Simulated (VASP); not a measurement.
# Y2C (R-3m) in VASP: single point with r2SCAN

Aim: the single point of Y2C with r2SCAN.

Everything below comes from runs of VASP 6.6.1. Logs are shortened: lines on timing, memory, paths and dates and some standing lists are left out, and cuts for length are marked.

## Step 1: The cell of the first run

The structure is trigonal, space group R-3m (No. 166). The conventional cell has a = 3.673 Å, b = 3.673 Å, c = 18.913 Å, α = 90.00°, β = 90.00°, γ = 120.00°. Within 3.3 Å of Y (site symmetry 3m) lie 3 C at 2.51 Å. Within 3.3 Å of C (site symmetry -3m) lie 6 Y at 2.51 Å.

## Step 2: Single point, r2SCAN (24.55 Å³/atom)

The input, POSCAR:

```
Y2C
1.0
    1.8365299075      1.0603210364      6.3044177528
   -1.8365299075      1.0603210364      6.3044177528
    0.0000000000     -2.1206420729      6.3044177528
Y C
2 1
Direct
    0.2619402473      0.2619402473      0.2619402473
    0.7380597527      0.7380597527      0.7380597527
    0.0000000000      0.0000000000      0.0000000000
```

The input, INCAR.step1:

```
SYSTEM = Y2C
  ALGO = Normal
  EDIFF = 1E-4
  ENCUT = 520
  GGA = PE
  ISMEAR = 0
  LASPH = .TRUE.
  LCHARG = .FALSE.
  LREAL = .FALSE.
  LWAVE = .TRUE.
  NBANDS = 20
  NELM = 80
  PREC = Accurate
  SIGMA = 0.1
```

The input, INCAR.step2:

```
SYSTEM = Y2C
  ALGO = Normal
  EDIFF = 1E-6
  ENCUT = 520
  ISIF = 2
  ISMEAR = 0
  ISTART = 1
  LASPH = .TRUE.
  LCHARG = .TRUE.
  LELF = .TRUE.
  LMIXTAU = .TRUE.
  LREAL = .FALSE.
  LVHAR = .TRUE.
  LWAVE = .FALSE.
  METAGGA = R2SCAN
  NBANDS = 20
  NELM = 80
  PREC = Accurate
  SIGMA = 0.1
```

The input, KPOINTS:

```
k-points
0
G
  15 15 15
  0 0 0
```

Potentials or basis: VASP PAW PBE potentials, release 64 (Y_sv, C).

On the command line:

```
cat potpaw_PBE.64/Y_sv/POTCAR potpaw_PBE.64/C/POTCAR > POTCAR
cp INCAR.step1 INCAR
mpirun -np 1 vasp_std > vasp.out
cp INCAR.step2 INCAR
mpirun -np 1 vasp_std > vasp.out
```

OUTCAR:

```text
SYSTEM = Y2C
   EDIFF = 1E-6
   ENCUT = 520
   ISIF = 2
   ISMEAR = 0
   ISTART = 1
   LASPH = .TRUE.
   LREAL = .FALSE.
   METAGGA = R2SCAN
   NELM = 80
   PREC = Accurate

 ion  position               nearest neighbor table
   1  0.262  0.262  0.262-   3 2.51   3 2.51   3 2.51   2 3.43   2 3.43   2 3.43   2 4.18   2 4.18
                             2 4.18
   2  0.738  0.738  0.738-   3 2.51   3 2.51   3 2.51   1 3.43   1 3.43   1 3.43   1 4.18   1 4.18
                             1 4.18
   3  0.000  0.000  0.000-   2 2.51   1 2.51   2 2.51   2 2.51   1 2.51   1 2.51

  LATTYP: Found a trigonal (rhomboedric) cell.
 ALAT       =     6.6515265919
 COS(alpha) =     0.8475303713

  Lattice vectors:

 A1 = (   1.8365299075,   1.0603210364,   6.3044177528)
 A2 = (  -1.8365299075,   1.0603210364,   6.3044177528)
 A3 = (   0.0000000000,  -2.1206420729,   6.3044177528)

Analysis of symmetry for initial positions (statically):
=====================================================================
 Subroutine PRICEL returns:
 Original cell was already a primitive cell.

 Routine SETGRP: Setting up the symmetry group for a
 trigonal (rhombohedral) supercell.

 Subroutine GETGRP returns: Found 12 space group operations
 (whereof 12 operations were pure point group operations)
 out of a pool of 12 trial point group operations.

The static configuration has the point symmetry D_3d.

Analysis of symmetry for dynamics (positions and initial velocities):
=====================================================================
 Subroutine PRICEL returns:
 Original cell was already a primitive cell.

 Routine SETGRP: Setting up the symmetry group for a
 trigonal (rhombohedral) supercell.

 Subroutine GETGRP returns: Found 12 space group operations
 (whereof 12 operations were pure point group operations)
 out of a pool of 12 trial point group operations.

The dynamic configuration has the point symmetry D_3d.

 Subroutine INISYM returns: Found 12 space group operations
 (whereof 12 operations are pure point group operations),
 and found     1 'primitive' translations

----------------------------------------------------------------------------------------

                                     Primitive cell

  volume of cell :      73.6600

  direct lattice vectors                    reciprocal lattice vectors
     1.836529907  1.060321036  6.304417753     0.272252577  0.157185099  0.052872977
    -1.836529907  1.060321036  6.304417753    -0.272252577  0.157185099  0.052872977
     0.000000000 -2.120642073  6.304417753     0.000000000 -0.314370197  0.052872977

  length of vectors
     6.651526592  6.651526592  6.651526592     0.318785465  0.318785465  0.318785465

  position of ions in fractional coordinates (direct lattice)
     0.261940247  0.261940247  0.261940247
     0.738059753  0.738059753  0.738059753
     0.000000000  0.000000000  0.000000000

  ion indices of the primitive-cell ions
   primitive index   ion index
                 1           1
                 2           2
                 3           3

----------------------------------------------------------------------------------------

 KPOINTS: k-points

Automatic generation of k-mesh.
 Grid dimensions read from file:
 generate k-points for:   15   15   15

 Generating k-lattice:

  Cartesian coordinates                     Fractional coordinates (reciprocal lattice)
     0.018150172  0.010479007  0.003524865     0.066666667  0.000000000  0.000000000
    -0.018150172  0.010479007  0.003524865     0.000000000  0.066666667  0.000000000
     0.000000000 -0.020958013  0.003524865     0.000000000  0.000000000  0.066666667

  Length of vectors
     0.021252364  0.021252364  0.021252364

  Shift w.r.t. Gamma in fractional coordinates (k-lattice)
     0.000000000  0.000000000  0.000000000

 Subroutine IBZKPT returns following result:
 ===========================================

 Found    344 irreducible k-points:

 Following reciprocal coordinates:
            Coordinates               Weight
  0.000000  0.000000  0.000000      1.000000
  0.066667  0.000000  0.000000      6.000000
  0.133333  0.000000 -0.000000      6.000000
  0.200000  0.000000  0.000000      6.000000
  0.266667  0.000000 -0.000000      6.000000
  0.333333  0.000000  0.000000      6.000000
[... 16 lines left out ...]
  0.133333  0.133333 -0.000000      6.000000
  0.200000  0.133333  0.000000     12.000000
 [... further k-points ...]
   k-points           NKPTS =    344   k-points in BZ     NKDIM =    344   number of bands    NBANDS=     20
   number of dos      NEDOS =    301   number of ions     NIONS =      3
   total plane-waves  NPLWV = 125000
   dimension x,y,z NGX =    50 NGY =   50 NGZ =   50
   dimension x,y,z NGXF=   100 NGYF=  100 NGZF=  100
   ions per type =               2   1
   NGX,Y,Z   is equivalent  to a cutoff of  12.50, 12.50, 12.50 a.u.
   NGXF,Y,Z  is equivalent  to a cutoff of  24.99, 24.99, 24.99 a.u.
 SYSTEM =  Y2C
   PREC   = accura    normal or accurate (medium, high low for compatibility)
   ISTART =      1    job   : 0-new  1-cont  2-samecut
   ICHARG =      0    charge: 1-file 2-atom 10-const
   ISPIN  =      1    spin polarized calculation?
   LNONCOLLINEAR =      F non collinear calculations
   LSORBIT =      F    spin-orbit coupling
   LASPH  =      T    aspherical Exc in radial PAW
   ENCUT  =  520.0 eV  38.22 Ry    6.18 a.u.  12.37 12.37 12.37*2*pi/ulx,y,z
   NELM   =     80;   NELMIN=  2; NELMDL=  0     # of ELM steps
   EDIFF  = 0.1E-05   stopping-criterion for ELM
   LREAL  =      F    real-space projection
[... 7 lines left out ...]
   TEBEG  =    0.0;   TEEND  =   0.0 temperature during run
   PSTRESS=    0.0 pullay stress
   NELECT =      26.0000    total number of electrons
   NUPDOWN=      -1.0000    fix difference up-down
   EMIN   =  10.00;   EMAX   =-10.00  energy-range for DOS
   EFERMI =   0.00;   METHOD = LEGACY
   ISMEAR =     0;   SIGMA  =   0.10  broadening in eV -4-tet -1-fermi 0-gaus
   EFERMI_NEDOS =   21; number of points for ismear=-14 and -15
   IALGO  =     38    algorithm
   IMIX   =      4    mixing-type and parameters
     AMIX     =   0.40;   BMIX     =  1.00
     AMIX_MAG =   1.60;   BMIX_MAG =  1.00
  volume/ion in A,a.u.               =      24.55       165.69
  Fermi-wavevector in a.u.,A,eV,Ry     =   1.156970  2.186356 18.212479  1.338579
  Thomas-Fermi vector in A             =   2.293585
   LORBIT       =      0    0 simple, 1 ext, 2 COOP (PROOUT), +10 PAW based schemes
   METAGGA = R2SCAN    functional components
   LHFCALC =     F    Hartree Fock is set to
   AEXX    =    0.0000 exact exchange contribution
   IVDW    =     0    specifies the selected vdW correction
   LEPSILON=     F    determine dielectric tensor
   LRPA    =     F    only Hartree local field effects (RPA)
 non-spin polarized calculation
 Gauss-broadening in eV      SIGMA  =   0.10
  energy-cutoff  :      520.00
  volume of cell :       73.66
 maximum number of plane-waves:      2002
 NGX is ok and might be reduce to    50
   NGX = 25   NGY = 25   NGZ = 25

 number of electron      25.9999999 magnetization

 Free energy of the ion-electron system (eV)
  ---------------------------------------------------
  ext. energy  EPLUGINS =         0.00000000
  ---------------------------------------------------
  free energy    TOTEN  =       -51.77227388 eV

  energy without entropy =      -51.75895018  energy(sigma->0) =      -51.76561203

 E-fermi :   3.0918     XC(G=0): -10.0690

 val. band max:        3.0905685047   @ k =  -0.4000   0.2000   0.0000
 cond. band min:       3.0934454551   @ k =  -0.2667   0.2000   0.2000
 fundamental gap:      0.0028769504
 Fermi energy:         3.0917712309

 k-point     1 :       0.0000    0.0000    0.0000
  band No.  band energies     occupation
      1     -40.8149      2.00000
      2     -40.7499      2.00000
      3     -20.4423      2.00000
      4     -19.9915      2.00000
      5     -19.9915      2.00000
      6     -19.9280      2.00000
[... 12 lines left out ...]
     19       7.3265      0.00000
     20       7.9295      0.00000

 k-point     2 :       0.0667    0.0000    0.0000
  band No.  band energies     occupation
      1     -40.8127      2.00000
      2     -40.7490      2.00000
      3     -20.4362      2.00000
      4     -20.0130      2.00000
      5     -19.9974      2.00000
      6     -19.9438      2.00000
[... 12 lines left out ...]
     19       7.6139      0.00000
     20       7.9358      0.00000

 k-point     3 :       0.1333    0.0000   -0.0000
  band No.  band energies     occupation
      1     -40.8064      2.00000
      2     -40.7466      2.00000
      3     -20.4196      2.00000
      4     -20.0689      2.00000
      5     -20.0135      2.00000
      6     -19.9868      2.00000
[... 12 lines left out ...]
     19       7.4222      0.00000
     20       8.1440      0.00000

 k-point     4 :       0.2000    0.0000    0.0000
  band No.  band energies     occupation
      1     -40.7969      2.00000
      2     -40.7432      2.00000
      3     -20.3979      2.00000
      4     -20.1460      2.00000
      5     -20.0446      2.00000
      6     -20.0361      2.00000
[... 12 lines left out ...]
     19       7.3402      0.00000
     20       8.1799      0.00000

 k-point     5 :       0.2667    0.0000   -0.0000
  band No.  band energies     occupation
      1     -40.7854      2.00000
      2     -40.7399      2.00000
      3     -20.3832      2.00000
      4     -20.2281      2.00000
      5     -20.0985      2.00000
      6     -20.0610      2.00000
[... 12 lines left out ...]
     19       7.3934      0.00000
     20       8.1276      0.00000
[... 353 lines left out ...]
      6     -20.0005      2.00000
[... 12 lines left out ...]
     19       7.6688      0.00000
     20       8.0559      0.00000

 k-point    22 :      -0.0667    0.0667    0.0000
  band No.  band energies     occupation
      1     -40.8085      2.00000
      2     -40.7473      2.00000
      3     -20.4257      2.00000
      4     -20.0481      2.00000
      5     -20.0157      2.00000
      6     -19.9675      2.00000
[... 12 lines left out ...]
     19       7.7180      0.00000
     20       7.8763      0.00000

 k-point    23 :       0.1333    0.1333   -0.0000
  band No.  band energies     occupation
      1     -40.8062      2.00000
      2     -40.7468      2.00000
      3     -20.4173      2.00000
      4     -20.0699      2.00000
      5     -20.0158      2.00000
      6     -19.9871      2.00000
[... 12 lines left out ...]
     19       7.2765      0.00000
     20       8.3091      0.00000

 k-point    24 :       0.2000    0.1333    0.0000
  band No.  band energies     occupation
      1     -40.8003      2.00000
      2     -40.7448      2.00000
      3     -20.4030      2.00000
      4     -20.1130      2.00000
      5     -20.0541      2.00000
      6     -20.0007      2.00000
[... 12 lines left out ...]
     19       7.4791      0.00000
     20       8.2450      0.00000

 [... further k-points ...]

------------------------ aborting loop because EDIFF is reached ----------------------------------------

  FORCE on cell =-STRESS in cart. coord.  units (eV):
  Direction    XX          YY          ZZ          XY          YZ          ZX
  --------------------------------------------------------------------------------------
  -------------------------------------------------------------------------------------
  Total       -1.4815871     -1.4815871     -1.5219548      0.0000000      0.0000000      0.0000000
  in kB      -32.2259823    -32.2259823    -33.1040187      0.0000000      0.0000000      0.0000000
  external PRESSURE =     -32.5186611 kB  Pullay stress =       0.0000000 kB

 VOLUME and BASIS-vectors are now :
 -----------------------------------------------------------------------------
  energy-cutoff  :      520.00
  volume of cell :       73.66
      direct lattice vectors                 reciprocal lattice vectors
     1.836529907  1.060321036  6.304417753     0.272252577  0.157185099  0.052872977
    -1.836529907  1.060321036  6.304417753    -0.272252577  0.157185099  0.052872977
     0.000000000 -2.120642073  6.304417753     0.000000000 -0.314370197  0.052872977

 POSITION                                       TOTAL-FORCE (eV/Angst)
 -----------------------------------------------------------------------------------
      0.00000     -0.00000      4.95414        -0.000000      0.000000     -0.020788
      0.00000     -0.00000     13.95911        -0.000000     -0.000000      0.020788
      0.00000      0.00000      0.00000         0.000000      0.000000      0.000000
 -----------------------------------------------------------------------------------
    total drift:                               -0.000000      0.000000     -0.000000

  FREE ENERGIE OF THE ION-ELECTRON SYSTEM (eV)
  ---------------------------------------------------
  free  energy   TOTEN  =       -51.7722738831 eV

  energy  without entropy=      -51.7589501843  energy(sigma->0) =      -51.76561203
```

Wall time 73 min (1 thread of Intel Xeon 8259CL, shared host); peak memory 0.79 GiB.

What came out:

* Free energy: -51.7723 eV
* Pressure: -3.3 GPa
* Largest force: 0.021 eV/Å
* Band gap on the k mesh: zero (bands 13 and 14 overlap by 0.30 eV)

Forces on the atoms (eV/Å):
```
Y    0.000  0.000 -0.021
Y    0.000  0.000  0.021
C    0.000  0.000  0.000
```

Caveat: the cell stands under tension; the PAW data sets were made with another functional, which shifts forces and pressure a little.
